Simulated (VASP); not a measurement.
# YAu (Pm-3m) in VASP: single point with r2SCAN

Aim: the single point of YAu with r2SCAN.

All numbers are computed with VASP 6.6.1; they aren't measurements. Logs are shortened: lines on timing, memory, paths and dates and some standing lists are left out, and cuts for length are marked.

## 1. The crystal as given

Symmetry: Pm-3m, No. 221, cubic system. Conventional cell: a = 3.512 Å, b = 3.512 Å, c = 3.512 Å, α = 90.00°, β = 90.00°, γ = 90.00°. Around Au (site symmetry m-3m) lie 8 Y at 3.04 Å. Y (site symmetry m-3m) is surrounded by 8 Au at 3.04 Å.

## 2. Single point, r2SCAN

The input, POSCAR:

```
YAu
1.0
    3.5118436500      0.0000000000      0.0000000000
    0.0000000000      3.5118436500      0.0000000000
    0.0000000000      0.0000000000      3.5118436500
Au Y
1 1
Direct
    0.0000000000      0.0000000000      0.0000000000
    0.5000000000      0.5000000000      0.5000000000
```

The input, INCAR.step1:

```
SYSTEM = YAu
  PREC = Accurate
  ENCUT = 520
  ISMEAR = -1
  SIGMA = 0.1
  LREAL = .False.
  LASPH = .True.
  NELM = 60
  NBANDS = 18
  GGA = PE
  ALGO = Normal
  EDIFF = 1E-4
  LWAVE = .True.
  LCHARG = .False.
```

The input, INCAR.step2:

```
SYSTEM = YAu
  PREC = Accurate
  ENCUT = 520
  EDIFF = 1E-6
  ISMEAR = -1
  SIGMA = 0.1
  LREAL = .False.
  LASPH = .True.
  NELM = 60
  ALGO = Normal
  ISIF = 2
  LWAVE = .False.
  LCHARG = .False.
  METAGGA = R2SCAN
  LMIXTAU = .True.
  NBANDS = 18
  ISTART = 1
```

The input, KPOINTS:

```
Automatic mesh
0
Gamma
  10 10 10
  0 0 0
```

Potentials or basis: VASP PAW PBE potentials, release 64 (Au, Y_sv).

On the command line:

```bash
$ cat potpaw_PBE.64/Au/POTCAR potpaw_PBE.64/Y_sv/POTCAR > POTCAR
$ cp INCAR.step1 INCAR
$ mpirun -np 1 vasp_std > vasp.out
$ cp INCAR.step2 INCAR
$ mpirun -np 1 vasp_std > vasp.out
```

OUTCAR:

```text
SYSTEM = YAu
   PREC = Accurate
   ENCUT = 520
   EDIFF = 1E-6
   ISMEAR = -1
   LREAL = .False.
   LASPH = .True.
   NELM = 60
   ISIF = 2
   METAGGA = R2SCAN
   ISTART = 1

 ion  position               nearest neighbor table
   1  0.000  0.000  0.000-   2 3.04   2 3.04   2 3.04   2 3.04   2 3.04   2 3.04   2 3.04   2 3.04

   2  0.500  0.500  0.500-   1 3.04   1 3.04   1 3.04   1 3.04   1 3.04   1 3.04   1 3.04   1 3.04

  LATTYP: Found a simple cubic cell.
 ALAT       =     3.5118436500

  Lattice vectors:

 A1 = (   3.5118436500,   0.0000000000,   0.0000000000)
 A2 = (   0.0000000000,   3.5118436500,   0.0000000000)
 A3 = (   0.0000000000,   0.0000000000,   3.5118436500)

Analysis of symmetry for initial positions (statically):
=====================================================================
 Subroutine PRICEL returns:
 Original cell was already a primitive cell.

 Routine SETGRP: Setting up the symmetry group for a
 simple cubic supercell.

 Subroutine GETGRP returns: Found 48 space group operations
 (whereof 48 operations were pure point group operations)
 out of a pool of 48 trial point group operations.

The static configuration has the point symmetry O_h .

Analysis of symmetry for dynamics (positions and initial velocities):
=====================================================================
 Subroutine PRICEL returns:
 Original cell was already a primitive cell.

 Routine SETGRP: Setting up the symmetry group for a
 simple cubic supercell.

 Subroutine GETGRP returns: Found 48 space group operations
 (whereof 48 operations were pure point group operations)
 out of a pool of 48 trial point group operations.

The dynamic configuration has the point symmetry O_h .

 Subroutine INISYM returns: Found 48 space group operations
 (whereof 48 operations are pure point group operations),
 and found     1 'primitive' translations

----------------------------------------------------------------------------------------

                                     Primitive cell

  volume of cell :      43.3117

  direct lattice vectors                    reciprocal lattice vectors
     3.511843650  0.000000000  0.000000000     0.284750718  0.000000000  0.000000000
     0.000000000  3.511843650  0.000000000     0.000000000  0.284750718  0.000000000
     0.000000000  0.000000000  3.511843650     0.000000000  0.000000000  0.284750718

  length of vectors
     3.511843650  3.511843650  3.511843650     0.284750718  0.284750718  0.284750718

  position of ions in fractional coordinates (direct lattice)
     0.000000000  0.000000000  0.000000000
     0.500000000  0.500000000  0.500000000

  ion indices of the primitive-cell ions
   primitive index   ion index
                 1           1
                 2           2

----------------------------------------------------------------------------------------

 KPOINTS: Automatic mesh

Automatic generation of k-mesh.
 Grid dimensions read from file:
 generate k-points for:   10   10   10

 Generating k-lattice:

  Cartesian coordinates                     Fractional coordinates (reciprocal lattice)
     0.028475072  0.000000000  0.000000000     0.100000000  0.000000000  0.000000000
     0.000000000  0.028475072  0.000000000     0.000000000  0.100000000  0.000000000
     0.000000000  0.000000000  0.028475072     0.000000000  0.000000000  0.100000000

  Length of vectors
     0.028475072  0.028475072  0.028475072

  Shift w.r.t. Gamma in fractional coordinates (k-lattice)
     0.000000000  0.000000000  0.000000000

 Subroutine IBZKPT returns following result:
 ===========================================

 Found     56 irreducible k-points:

 Following reciprocal coordinates:
            Coordinates               Weight
  0.000000  0.000000  0.000000      1.000000
  0.100000  0.000000  0.000000      6.000000
  0.200000  0.000000  0.000000      6.000000
  0.300000  0.000000  0.000000      6.000000
  0.400000  0.000000  0.000000      6.000000
  0.500000  0.000000  0.000000      3.000000
[... 16 lines left out ...]
  0.200000  0.100000  0.100000     24.000000
  0.300000  0.100000  0.100000     24.000000
 [... further k-points ...]
   k-points           NKPTS =     56   k-points in BZ     NKDIM =     56   number of bands    NBANDS=     18
   number of dos      NEDOS =    301   number of ions     NIONS =      2
   total plane-waves  NPLWV =  21952
   dimension x,y,z NGX =    28 NGY =   28 NGZ =   28
   dimension x,y,z NGXF=    56 NGYF=   56 NGZF=   56
   ions per type =               1   1
   NGX,Y,Z   is equivalent  to a cutoff of  13.25, 13.25, 13.25 a.u.
   NGXF,Y,Z  is equivalent  to a cutoff of  26.51, 26.51, 26.51 a.u.
 SYSTEM =  YAu
   PREC   = accura    normal or accurate (medium, high low for compatibility)
   ISTART =      1    job   : 0-new  1-cont  2-samecut
   ICHARG =      0    charge: 1-file 2-atom 10-const
   ISPIN  =      1    spin polarized calculation?
   LNONCOLLINEAR =      F non collinear calculations
   LSORBIT =      F    spin-orbit coupling
   LASPH  =      T    aspherical Exc in radial PAW
   ENCUT  =  520.0 eV  38.22 Ry    6.18 a.u.   6.53  6.53  6.53*2*pi/ulx,y,z
   NELM   =     60;   NELMIN=  2; NELMDL=  0     # of ELM steps
   EDIFF  = 0.1E-05   stopping-criterion for ELM
   LREAL  =      F    real-space projection
   EDIFFG = 0.1E-04   stopping-criterion for IOM
   NSW    =      0    number of steps for IOM
   IBRION =     -1    ionic relax: 0-MD 1-quasi-New 2-CG
   NFREE  =      0    steps in history (QN), initial steepest desc. (CG)
   ISIF   =      2    stress and relaxation
   ISYM   =      2    0-nonsym 1-usesym 2-fastsym
   POTIM  = 0.5000    time-step for ionic-motion
   TEBEG  =    0.0;   TEEND  =   0.0 temperature during run
   PSTRESS=    0.0 pullay stress
   NELECT =      22.0000    total number of electrons
   NUPDOWN=      -1.0000    fix difference up-down
   EMIN   =  10.00;   EMAX   =-10.00  energy-range for DOS
   EFERMI =   0.00;   METHOD = LEGACY
   ISMEAR =    -1;   SIGMA  =   0.10  broadening in eV -4-tet -1-fermi 0-gaus
   EFERMI_NEDOS =   21; number of points for ismear=-14 and -15
   IALGO  =     38    algorithm
   IMIX   =      4    mixing-type and parameters
     AMIX     =   0.40;   BMIX     =  1.00
     AMIX_MAG =   1.60;   BMIX_MAG =  1.00
  volume/ion in A,a.u.               =      21.66       146.14
  Fermi-wavevector in a.u.,A,eV,Ry     =   1.306213  2.468384 23.214144  1.706191
  Thomas-Fermi vector in A             =   2.437030
   LORBIT       =      0    0 simple, 1 ext, 2 COOP (PROOUT), +10 PAW based schemes
   METAGGA = R2SCAN    functional components
   LHFCALC =     F    Hartree Fock is set to
   AEXX    =    0.0000 exact exchange contribution
   IVDW    =     0    specifies the selected vdW correction
   LEPSILON=     F    determine dielectric tensor
   LRPA    =     F    only Hartree local field effects (RPA)
 non-spin polarized calculation
  energy-cutoff  :      520.00
  volume of cell :       43.31
 maximum number of plane-waves:      1189
 NGX is ok and might be reduce to    28
   NGX = 13   NGY = 13   NGZ = 13

 number of electron      22.0000006 magnetization

 Free energy of the ion-electron system (eV)
  ---------------------------------------------------
  ext. energy  EPLUGINS =         0.00000000
  ---------------------------------------------------
  free energy    TOTEN  =       -72.71597691 eV

  energy without entropy =      -72.67634394  energy(sigma->0) =      -72.69616042

 E-fermi :   6.7985     XC(G=0): -12.0870

 val. band max:        6.7960184852   @ k =   0.3000   0.3000   0.3000
 cond. band min:       6.9082311485   @ k =   0.4000   0.4000   0.1000
 fundamental gap:      0.1122126633
 Fermi energy:         6.7985218942

 k-point     1 :       0.0000    0.0000    0.0000
  band No.  band energies     occupation
      1     -37.7549      2.00000
      2     -16.9405      2.00000
      3     -16.9405      2.00000
      4     -16.9405      2.00000
      5      -1.4040      2.00000
      6       0.5092      2.00000
[... 10 lines left out ...]
     17      12.8484      0.00000
     18      12.8484      0.00000

 k-point     2 :       0.1000    0.0000    0.0000
  band No.  band energies     occupation
      1     -37.7519      2.00000
      2     -16.9825      2.00000
      3     -16.9380      2.00000
      4     -16.9380      2.00000
      5      -1.2260      2.00000
      6       0.5495      2.00000
[... 10 lines left out ...]
     17      13.8934      0.00000
     18      13.8934      0.00000

 k-point     3 :       0.2000    0.0000    0.0000
  band No.  band energies     occupation
      1     -37.7439      2.00000
      2     -17.0908      2.00000
      3     -16.9314      2.00000
      4     -16.9314      2.00000
      5      -0.7233      2.00000
      6       0.6594      2.00000
[... 10 lines left out ...]
     17      15.4692      0.00000
     18      15.4692      0.00000

 k-point     4 :       0.3000    0.0000    0.0000
  band No.  band energies     occupation
      1     -37.7341      2.00000
      2     -17.2212      2.00000
      3     -16.9232      2.00000
      4     -16.9232      2.00000
      5      -0.0236      2.00000
      6       0.8044      2.00000
[... 375 lines left out ...]
      4     -16.9711      2.00000
      5      -0.8904      2.00000
      6       0.7076      2.00000
[... 10 lines left out ...]
     17      13.8245      0.00000
     18      13.9673      0.00000

 k-point    23 :       0.2000    0.1000    0.1000
  band No.  band energies     occupation
      1     -37.7382      2.00000
      2     -17.0827      2.00000
      3     -16.9699      2.00000
      4     -16.9642      2.00000
      5      -0.4317      2.00000
      6       0.7993      2.00000
[... 10 lines left out ...]
     17      14.7457      0.00000
     18      15.3611      0.00000

 k-point    24 :       0.3000    0.1000    0.1000
  band No.  band energies     occupation
      1     -37.7285      2.00000
      2     -17.2091      2.00000
      3     -16.9581      2.00000
      4     -16.9558      2.00000
      5       0.1777      2.00000
      6       0.9192      2.00000
[... 10 lines left out ...]
     17      15.7562      0.00000
     18      16.8685      0.00000

 [... further k-points ...]

------------------------ aborting loop because EDIFF is reached ----------------------------------------

  FORCE on cell =-STRESS in cart. coord.  units (eV):
  Direction    XX          YY          ZZ          XY          YZ          ZX
  --------------------------------------------------------------------------------------
  -------------------------------------------------------------------------------------
  Total        1.8639617      1.8639617      1.8639617      0.0000000      0.0000000      0.0000000
  in kB       68.9512357     68.9512357     68.9512357      0.0000000      0.0000000      0.0000000
  external PRESSURE =      68.9512357 kB  Pullay stress =       0.0000000 kB

 VOLUME and BASIS-vectors are now :
 -----------------------------------------------------------------------------
  energy-cutoff  :      520.00
  volume of cell :       43.31
      direct lattice vectors                 reciprocal lattice vectors
     3.511843650  0.000000000  0.000000000     0.284750718  0.000000000  0.000000000
     0.000000000  3.511843650  0.000000000     0.000000000  0.284750718  0.000000000
     0.000000000  0.000000000  3.511843650     0.000000000  0.000000000  0.284750718

 POSITION                                       TOTAL-FORCE (eV/Angst)
 -----------------------------------------------------------------------------------
      0.00000      0.00000      0.00000         0.000000      0.000000      0.000000
      1.75592      1.75592      1.75592         0.000000      0.000000      0.000000
 -----------------------------------------------------------------------------------
    total drift:                               -0.000000      0.000000      0.000000

  FREE ENERGIE OF THE ION-ELECTRON SYSTEM (eV)
  ---------------------------------------------------
  free  energy   TOTEN  =       -72.7159769059 eV

  energy  without entropy=      -72.6763439411  energy(sigma->0) =      -72.69616042
```

It took 67 s on 1 thread of Intel Xeon 6975P-C (Granite Rapids), shared host; peak memory 0.21 GiB.

What came out:

```
Free energy            : -72.7160 eV
Pressure               : 6.9 GPa
Band gap on the k mesh : none (metal or under the smearing width)
```

Levels at points of the mesh, in eV from the Fermi level:
```csv
k point,band 7,band 8,band 9,band 10,band 11,band 12,band 13,band 14,band 15,band 16
"(0.00, 0.00, 0.00)",-6.29,-4.89,-4.89,-4.89,1.17,1.17,4.93,4.93,4.93,6.05
"(0.50, 0.00, 0.00)",-5.08,-5.08,-4.71,-3.49,-3.24,0.15,1.49,1.49,4.33,5.99
"(0.50, 0.50, 0.00)",-5.50,-5.50,-4.10,-3.03,0.12,0.12,1.76,4.16,4.16,5.79
"(0.50, 0.50, 0.50)",-5.52,-4.07,-4.07,-2.04,-2.04,-2.04,-0.03,5.95,5.95,7.82
```

Caveat: the PAW data sets were made with another functional, which shifts forces and pressure a little.
